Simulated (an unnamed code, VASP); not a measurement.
# HfO2 in two plane-wave programs, part 2 of 2

Aim: how closely do two programs agree when they are given the same cell, functional and k mesh? Of the first pair: The structure shown is the start of the unnamed-code relaxation below; VASP solves that cell, so the two are compared at the walk's first step.

VASP 6.6.1 and the unnamed code.

So far: The structure; the unnamed code: relaxation, PBE0 form with 20.2 % exact exchange.

In doubt: the hybrid run may have settled on a false gap or state (step 2), so the values of those runs are not to be relied on.

## 3. VASP: single point, PBE0 form with 20.2 % exact exchange, start cell, pair 1

Level of this step: PBE0 form with an exact-exchange share of 0.202, spin-polarised from a ferromagnetic start; plane waves and PAW (Hf_pv, O) (VASP).

The same cell, functional and mesh now go to VASP, with its own data sets.

Lines of VASP's logs that name or quote its potential files are left out.

The run reads the wave functions of an earlier VASP run, which isn't shown here.

Input file INCAR:

```
SYSTEM = HfO2
PREC = Accurate
ENCUT = 520
EDIFF = 1E-06
NELM = 100
ISMEAR = 0
SIGMA = 0.01
LREAL = Auto
ALGO = Normal
LHFCALC = .TRUE.
AEXX = 0.202
GGA = PE
LASPH = .TRUE.
NELECT = 703
NBANDS = 418
ISPIN = 2
MAGMOM = -0 -0 -0 -0 -0 -0 -0 -0 -0 -0 -0 -0 -0 -0 -0 -0 -0 -0 -0 -0 -0 -0 -0 -0 -0 -0 -0 -0 -0 -0 -0 -0 -0 0 0 -0 0 0.07 0.07 0 -0 0 0 -0 0 0.07 0.07 0 -0 0 0 -0 0 0.07 0.07 0 -0 0 0 -0 0 0.07 0.07 0 0 -0 -0 0 0.07 0 0 0.07 0 -0 -0 0 0.07 0 0 0.07 0 -0 -0 0 0.07 0 0 0.07 0 -0 -0 0 0.07 0 0 0.07
LMAXMIX = 4
PRECFOCK = Fast
LORBIT = 11
LWAVE = .FALSE.
LCHARG = .FALSE.
ISIF = 2
NUPDOWN = 1
```

Input file POSCAR:

```
HfO2
1.0
   10.1921257932      0.0000000000     -0.0032999275
    0.0000000000     10.3550596564      0.0000000000
   -1.7563578074      0.0000000000     10.3946748381
Hf O
32 64
Direct
    0.1379885325      0.2269421981      0.3549370625
    0.3618294817      0.4768683295      0.3950286156
[... 7 atom lines left out ...]
    0.3610790316      0.9803902958      0.3957980022
    0.3613564144      0.7700583352      0.1446117818
[... 3 atom lines left out ...]
    0.3616211239      0.7720863293      0.6477541076
    0.1389853596      0.5202287750      0.6055464687
    0.6385348301      0.2279079096      0.3558655924
    0.8627032985      0.4799586062      0.3961496557
[... 3 atom lines left out ...]
    0.8626848089      0.4773511852      0.8970792201
    0.8599495569      0.2712683551      0.6443527937
    0.6370207859      0.0213422237      0.6027222804
    0.6372041113      0.7272773166      0.3532676861
    0.8601521700      0.9771068768      0.3961488458
    0.8609918881      0.7717000447      0.1476564909
    0.6405452206      0.5211944865      0.1044875159
    0.6400338198      0.7276636012      0.8553525919
[... 1 atom line left out ...]
    0.8598859491      0.7703480487      0.6451223983
    0.6381718431      0.5202287750      0.6054163328
    0.2220159479      0.3717989203      0.4889746640
[... 4 atom lines left out ...]
    0.4636535154      0.4190222117      0.0777830991
    0.4625580117      0.3306596112      0.3287766535
[... 6 atom lines left out ...]
    0.4638366836      0.4176702157      0.5810216021
[... 3 atom lines left out ...]
    0.2767325503      0.6203730556      0.2582007845
[... 4 atom lines left out ...]
    0.4648851586      0.8326364392      0.3308938606
    0.0370955657      0.5799097445      0.4208041599
[... 2 atom lines left out ...]
    0.2750801286      0.6280987475      0.5088093497
[... 1 atom line left out ...]
    0.0349373175      0.6680792028      0.6718935801
    0.4633129238      0.9195504725      0.5808290296
[... 2 atom lines left out ...]
    0.7253938645      0.3714126357      0.4909623270
[... 2 atom lines left out ...]
    0.7224485013      0.3776897603      0.2392940680
[... 2 atom lines left out ...]
    0.9661971311      0.3311424669      0.3305719933
    0.5351059596      0.0796711972      0.4212508692
[... 2 atom lines left out ...]
    0.7746631564      0.1287293405      0.5104109955
    0.7229564802      0.3783657584      0.7415706431
[... 1 atom line left out ...]
    0.9659018149      0.4190222117      0.5810847862
[... 2 atom lines left out ...]
    0.7250000289      0.8695266178      0.4903849834
    0.7764647900      0.6191176307      0.2606683056
[... 1 atom line left out ...]
    0.7238401193      0.8771557385      0.2399679315
    0.5368923685      0.6681757739      0.1719891900
[... 1 atom line left out ...]
    0.9654466810      0.8309947297      0.3313413799
    0.5538730012      0.5856074423      0.4253935606
[... 1 atom line left out ...]
    0.7768222026      0.6196970576      0.7615017863
    0.7603890078      0.6260707533      0.5044418715
    0.7218081315      0.8783145923      0.7400310288
    0.5367013163      0.6681757739      0.6690705754
    0.9632359870      0.9183916187      0.5809877368
[... 1 atom line left out ...]
    0.5355422048      0.5794268888      0.9208337345
```

Input file KPOINTS:

```
Automatic mesh
0
Gamma
1 1 1
0 0 0
```

Potentials, in the order of the species: Hf_pv and O (PBE family, release 64).

Started as:

```console
export OMP_NUM_THREADS=3
mpirun -np 1 vasp_gam
```

Numbers of over 12 decimals in the logs are rounded to 6 here.

Log:

```text
[banner, memory and clock lines left out]
running    1 mpi-ranks, on    1 nodes
[...]
Offloading initialized ...    1 GPUs detected
[...]
LDA part: xc-table for (Slater+PW92), standard interpolation
 found WAVECAR, reading the header
 POSCAR, INCAR and KPOINTS ok, starting setup
[...]
reading WAVECAR
 the WAVECAR file was read successfully
 initial charge from wavefunction
 entering main loop
       N       E                     dE             d eps       ncg     rms          rms(c)
DAV:   1    -0.118952046214E+04   -0.11895E+04   -0.16424E+01  1776   0.764E+00    0.117E+01
DAV:   2    -0.118952628252E+04   -0.58204E-02   -0.87263E-01  1840   0.175E+00    0.699E+00
DAV:   3    -0.118940920352E+04    0.11708E+00   -0.32133E-01  1856   0.926E-01    0.523E+00
DAV:   4    -0.118939924602E+04    0.99575E-02   -0.60377E-02  1888   0.404E-01    0.423E+00
[...]
DAV:  13    -0.118939314393E+04   -0.30425E-05   -0.20328E-05  1520   0.976E-03    0.481E-02
DAV:  14    -0.118939314517E+04   -0.12379E-05   -0.14238E-05  1568   0.898E-03    0.299E-02
DAV:  15    -0.118939314557E+04   -0.39244E-06   -0.88266E-06  1456   0.750E-03
   1 F= -.11893931E+04 E0= -.11893931E+04  d E =-.658524E-23  mag=     1.0000
```

Parts of OUTCAR (step 3):

```text
  FREE ENERGIE OF THE ION-ELECTRON SYSTEM (eV)
  ---------------------------------------------------
  free  energy   TOTEN  =     -1189.3931455652 eV

  energy  without entropy=    -1189.3931455652  energy(sigma->0) =    -1189.39314557

 magnetization (x)
# of ion       s       p       d       tot
------------------------------------------
    1       -0.000  -0.001  -0.004  -0.005
    2       -0.000  -0.001  -0.003  -0.004
    3       -0.000  -0.001  -0.003  -0.004
    4       -0.000  -0.001  -0.004  -0.006
    5       -0.000  -0.001  -0.004  -0.005
    6       -0.000  -0.001  -0.004  -0.006
    7       -0.000  -0.001  -0.004  -0.006
    8       -0.000  -0.001  -0.004  -0.005
    9       -0.000  -0.001  -0.004  -0.005
   10       -0.000  -0.001  -0.004  -0.006
   11       -0.000  -0.001  -0.004  -0.005
   12       -0.000  -0.001  -0.005  -0.006
   13       -0.000  -0.001  -0.004  -0.006
[...]
--------------------------------------------------
tot          0.009   0.986  -0.134   0.861
```

The cell is charged against a uniform background. The k-mesh is coarse for unscreened exact exchange, which converges slowly with it. Harder data sets than Hf_pv exist (the GW ones), and pressures, volumes and forces can shift noticeably with them.

## 4. Comparison

Known differences besides the potentials themselves: exact exchange at q = 0 is treated differently, which shows on coarse meshes; VASP keeps PBE cores, the unnamed code makes them for the functional; fixed occupations in the unnamed code, narrow Gaussian smearing in VASP; the cutoff is 420 eV in the unnamed code and 520 eV in VASP (PREC = Accurate, projectors in real space); VASP takes a coarser grid for exact exchange (PRECFOCK = Fast). Total energies have different zeros and are not compared.

Forces on 8 of the 96 atoms, those with the largest forces and the largest differences (eV/Å; atoms numbered as in POSCAR):

| atom | unnamed code x, y, z | VASP x, y, z |
| --- | --- | --- |
| Hf2 | 0.131, 0.648, 0.276 | 0.154, 0.553, 0.339 |
| Hf9 | 0.572, 0.411, -0.119 | 0.493, 0.348, -0.151 |
| Hf15 | 0.143, -0.446, -0.576 | 0.249, -0.387, -0.499 |
| Hf24 | 0.188, -0.391, 0.586 | 0.070, -0.352, 0.510 |
| Hf25 | 0.724, 1.376, -0.235 | 0.628, 1.254, -0.251 |
| Hf32 | 0.242, -0.121, 0.546 | 0.160, -0.015, 0.426 |
| O88 | -4.851, -2.644, -0.926 | -4.776, -2.581, -0.870 |
| O91 | 3.536, 0.849, 1.614 | 3.461, 0.845, 1.606 |

The forces differ by 47 meV/Å r.m.s., which is 10.0 % of the r.m.s. force of 0.465 eV/Å (both taken over all components). Moments aren't recorded for both runs of this pair, so they may hold unlike magnetic states. The cell carries a charge of +1 e against a uniform background, so its pressure also hangs on how the neutralising background is counted, and in a defect's cell a gap may be the spacing between its levels.

## 5. The unnamed code: relaxation, PBE0 form with 20.2 % exact exchange

This run makes the geometry at which the two programs are then compared.

The structure compared here is the end of the unnamed-code relaxation.

This is the run of step 2 again, met here at its other cell.

## 6. VASP: single point, PBE0 form with 20.2 % exact exchange, relaxed atoms in a fixed cell, pair 2

The same cell, functional and mesh now go to VASP, with its own data sets.

The run reads the wave functions of an earlier VASP run, which isn't shown here.

INCAR is that of step 3.

Input file POSCAR:

```
HfO2
1.0
   10.1921257900      0.0000000000     -0.0032999300
    0.0000000000     10.3550596600      0.0000000000
   -1.7563578100      0.0000000000     10.3946748400
Hf O
32 64
Direct
    0.1377200000      0.2289000000      0.3544200000
    0.3603400000      0.4794000000      0.3964100000
[... 7 atom lines left out ...]
    0.3603500000      0.9794100000      0.3964000000
    0.3603300000      0.7699100000      0.1464000000
[... 3 atom lines left out ...]
    0.3603000000      0.7699100000      0.6464000000
    0.1377100000      0.5204300000      0.6044100000
    0.6397400000      0.2294200000      0.3538100000
    0.8623400000      0.4789000000      0.3957900000
[... 3 atom lines left out ...]
    0.8623400000      0.4789000000      0.8957900000
    0.8623200000      0.2704400000      0.6457800000
    0.6397300000      0.0199100000      0.6038100000
    0.6397300000      0.7294100000      0.3538000000
    0.8623400000      0.9788900000      0.3957900000
    0.8623500000      0.7704200000      0.1457900000
    0.6397400000      0.5199200000      0.1038100000
    0.6397200000      0.7294200000      0.8538100000
[... 1 atom line left out ...]
    0.8623400000      0.7704200000      0.6457900000
    0.6397100000      0.5199000000      0.6038300000
    0.2241000000      0.3704200000      0.4908800000
[... 4 atom lines left out ...]
    0.4659600000      0.4156300000      0.0784900000
    0.4659400000      0.3336800000      0.3285000000
[... 6 atom lines left out ...]
    0.4659500000      0.4156200000      0.5785300000
[... 3 atom lines left out ...]
    0.2762400000      0.6211800000      0.2606100000
[... 4 atom lines left out ...]
    0.4659600000      0.8336900000      0.3285000000
    0.0362000000      0.5808000000      0.4207600000
[... 2 atom lines left out ...]
    0.2762400000      0.6281400000      0.5106100000
[... 1 atom line left out ...]
    0.0362000000      0.6685200000      0.6707700000
    0.4659500000      0.9156300000      0.5785000000
[... 2 atom lines left out ...]
    0.7238100000      0.3712100000      0.4896100000
[... 2 atom lines left out ...]
    0.7238000000      0.3781500000      0.2396200000
[... 2 atom lines left out ...]
    0.9638600000      0.3308100000      0.3294500000
[... 3 atom lines left out ...]
    0.7759600000      0.1289000000      0.5093400000
    0.7238100000      0.3781200000      0.7396400000
[... 1 atom line left out ...]
    0.9638700000      0.4185200000      0.5794300000
[... 2 atom lines left out ...]
    0.7238100000      0.8711700000      0.4896000000
    0.7759600000      0.6204200000      0.2593400000
[... 1 atom line left out ...]
    0.7238200000      0.8781400000      0.2396000000
    0.5341200000      0.6656400000      0.1717000000
[... 1 atom line left out ...]
    0.9638700000      0.8308200000      0.3294300000
    0.5341300000      0.5836800000      0.4217300000
[... 1 atom line left out ...]
    0.7759700000      0.6204300000      0.7593500000
    0.7759600000      0.6288900000      0.5093500000
    0.7238100000      0.8781200000      0.7396000000
    0.5341000000      0.6656400000      0.6717100000
    0.9638600000      0.9185200000      0.5794300000
    0.9638500000      0.8308300000      0.8294300000
    0.5341000000      0.5836800000      0.9217000000
```

KPOINTS is that of step 3.

Log:

```text
[... set-up lines as in an earlier step ...]
 entering main loop
       N       E                     dE             d eps       ncg     rms          rms(c)
DAV:   1    -0.119065740854E+04   -0.11907E+04   -0.16496E+01  1784   0.763E+00    0.116E+01
DAV:   2    -0.119067115220E+04   -0.13744E-01   -0.90644E-01  1856   0.175E+00    0.697E+00
DAV:   3    -0.119055813005E+04    0.11302E+00   -0.34209E-01  1872   0.953E-01    0.526E+00
DAV:   4    -0.119054945937E+04    0.86707E-02   -0.66511E-02  1888   0.422E-01    0.424E+00
[...]
DAV:  13    -0.119054368069E+04   -0.16128E-05   -0.13914E-06  1144   0.346E-03    0.484E-02
DAV:  14    -0.119054368178E+04   -0.10938E-05   -0.74623E-07  1104   0.227E-03    0.295E-02
DAV:  15    -0.119054368249E+04   -0.70825E-06   -0.29701E-07  1040   0.142E-03
   1 F= -.11905437E+04 E0= -.11905437E+04  d E =-.182348E-75  mag=     1.0000
```

Parts of OUTCAR (step 6):

```text
  FREE ENERGIE OF THE ION-ELECTRON SYSTEM (eV)
  ---------------------------------------------------
  free  energy   TOTEN  =     -1190.5436824891 eV

  energy  without entropy=    -1190.5436824891  energy(sigma->0) =    -1190.54368249

 magnetization (x)
# of ion       s       p       d       tot
------------------------------------------
    1       -0.000  -0.000  -0.000  -0.000
    2       -0.001  -0.002  -0.008  -0.010
    3       -0.001  -0.002  -0.008  -0.010
    4       -0.000  -0.000  -0.000  -0.000
    5       -0.000  -0.000  -0.000  -0.000
    6       -0.001  -0.002  -0.008  -0.010
    7       -0.001  -0.002  -0.008  -0.010
    8       -0.000  -0.000  -0.000  -0.000
    9       -0.000  -0.000  -0.000  -0.000
   10       -0.001  -0.002  -0.008  -0.010
   11       -0.001  -0.002  -0.008  -0.010
   12       -0.000  -0.000  -0.000  -0.000
   13       -0.000  -0.000  -0.000  -0.000
[...]
--------------------------------------------------
tot          0.010   0.981  -0.128   0.862
```

The run ends at a pressure of -2.35 GPa, with forces up to 0.10 eV/Å.

## 7. Side by side

What differs besides the data sets and the points named for the pairs above, as far as they apply: site moments are counted in spheres of each program's own size. Total energies have different zeros and are not compared.

The two programs side by side:

| quantity | unnamed code | VASP | difference |
| --- | --- | --- | --- |
| total moment, fixed by the input (μB) | 1.00 | 1.00 | 0.00 |
| moment on O55 (μB) | 0.07 | 0.06 | +0.01 |
| moment on O54 (μB) | 0.07 | 0.06 | +0.01 |
| moment on O62 (μB) | 0.07 | 0.06 | +0.01 |
| moment on O63 (μB) | 0.07 | 0.06 | +0.01 |
| moment on O47 (μB) | 0.07 | 0.06 | +0.01 |
| moment on O46 (μB) | 0.07 | 0.06 | +0.01 |
| moment on O38 (μB) | 0.07 | 0.06 | +0.01 |
| moment on O39 (μB) | 0.07 | 0.06 | +0.01 |

The cell carries a charge of +1 e against a uniform background, so its pressure also hangs on how the neutralising background is counted, and in a defect's cell a gap may be the spacing between its levels.

## 8. Results

| Quantity | Value |
| --- | --- |
| r.m.s. force difference (single point, PBE0 form with 20.2 % exact exchange, start cell, pair 1) | 10 % of the r.m.s. force |
| difference in moment on O55 (single point, PBE0 form with 20.2 % exact exchange, relaxed atoms in a fixed cell, pair 2) | 0.0050 μB |

What this shows: The r.m.s. force difference is 10 % of the r.m.s. force (single point, PBE0 form with 20.2 % exact exchange, start cell, pair 1), beyond the 3 % picked in this series as the mark of a large difference. The data sets hold unlike numbers of valence electrons (1215 in the unnamed code and 703 in VASP), so part of the differences may come from the potentials. What causes the difference of the single point, PBE0 form with 20.2 % exact exchange, start cell, pair 1 pair stays open here. How closely two codes agree says nothing of how well the functional describes the real material.

[Lines on the potential files, build, host, timing and source positions are cut from VASP's logs without a mark.]

[Logs are printed without paths, hosts, clocks, repeated set-up lines and the standing remarks that a program may print on its own settings, such as how far it seeks lower states.]

[Hosts, paths, dates, database ids (printed as entryN), source tags and the programs' standing remarks are cut or masked in the printed files.]

[VASP runs that did not converge can be left out without a line of their own.]
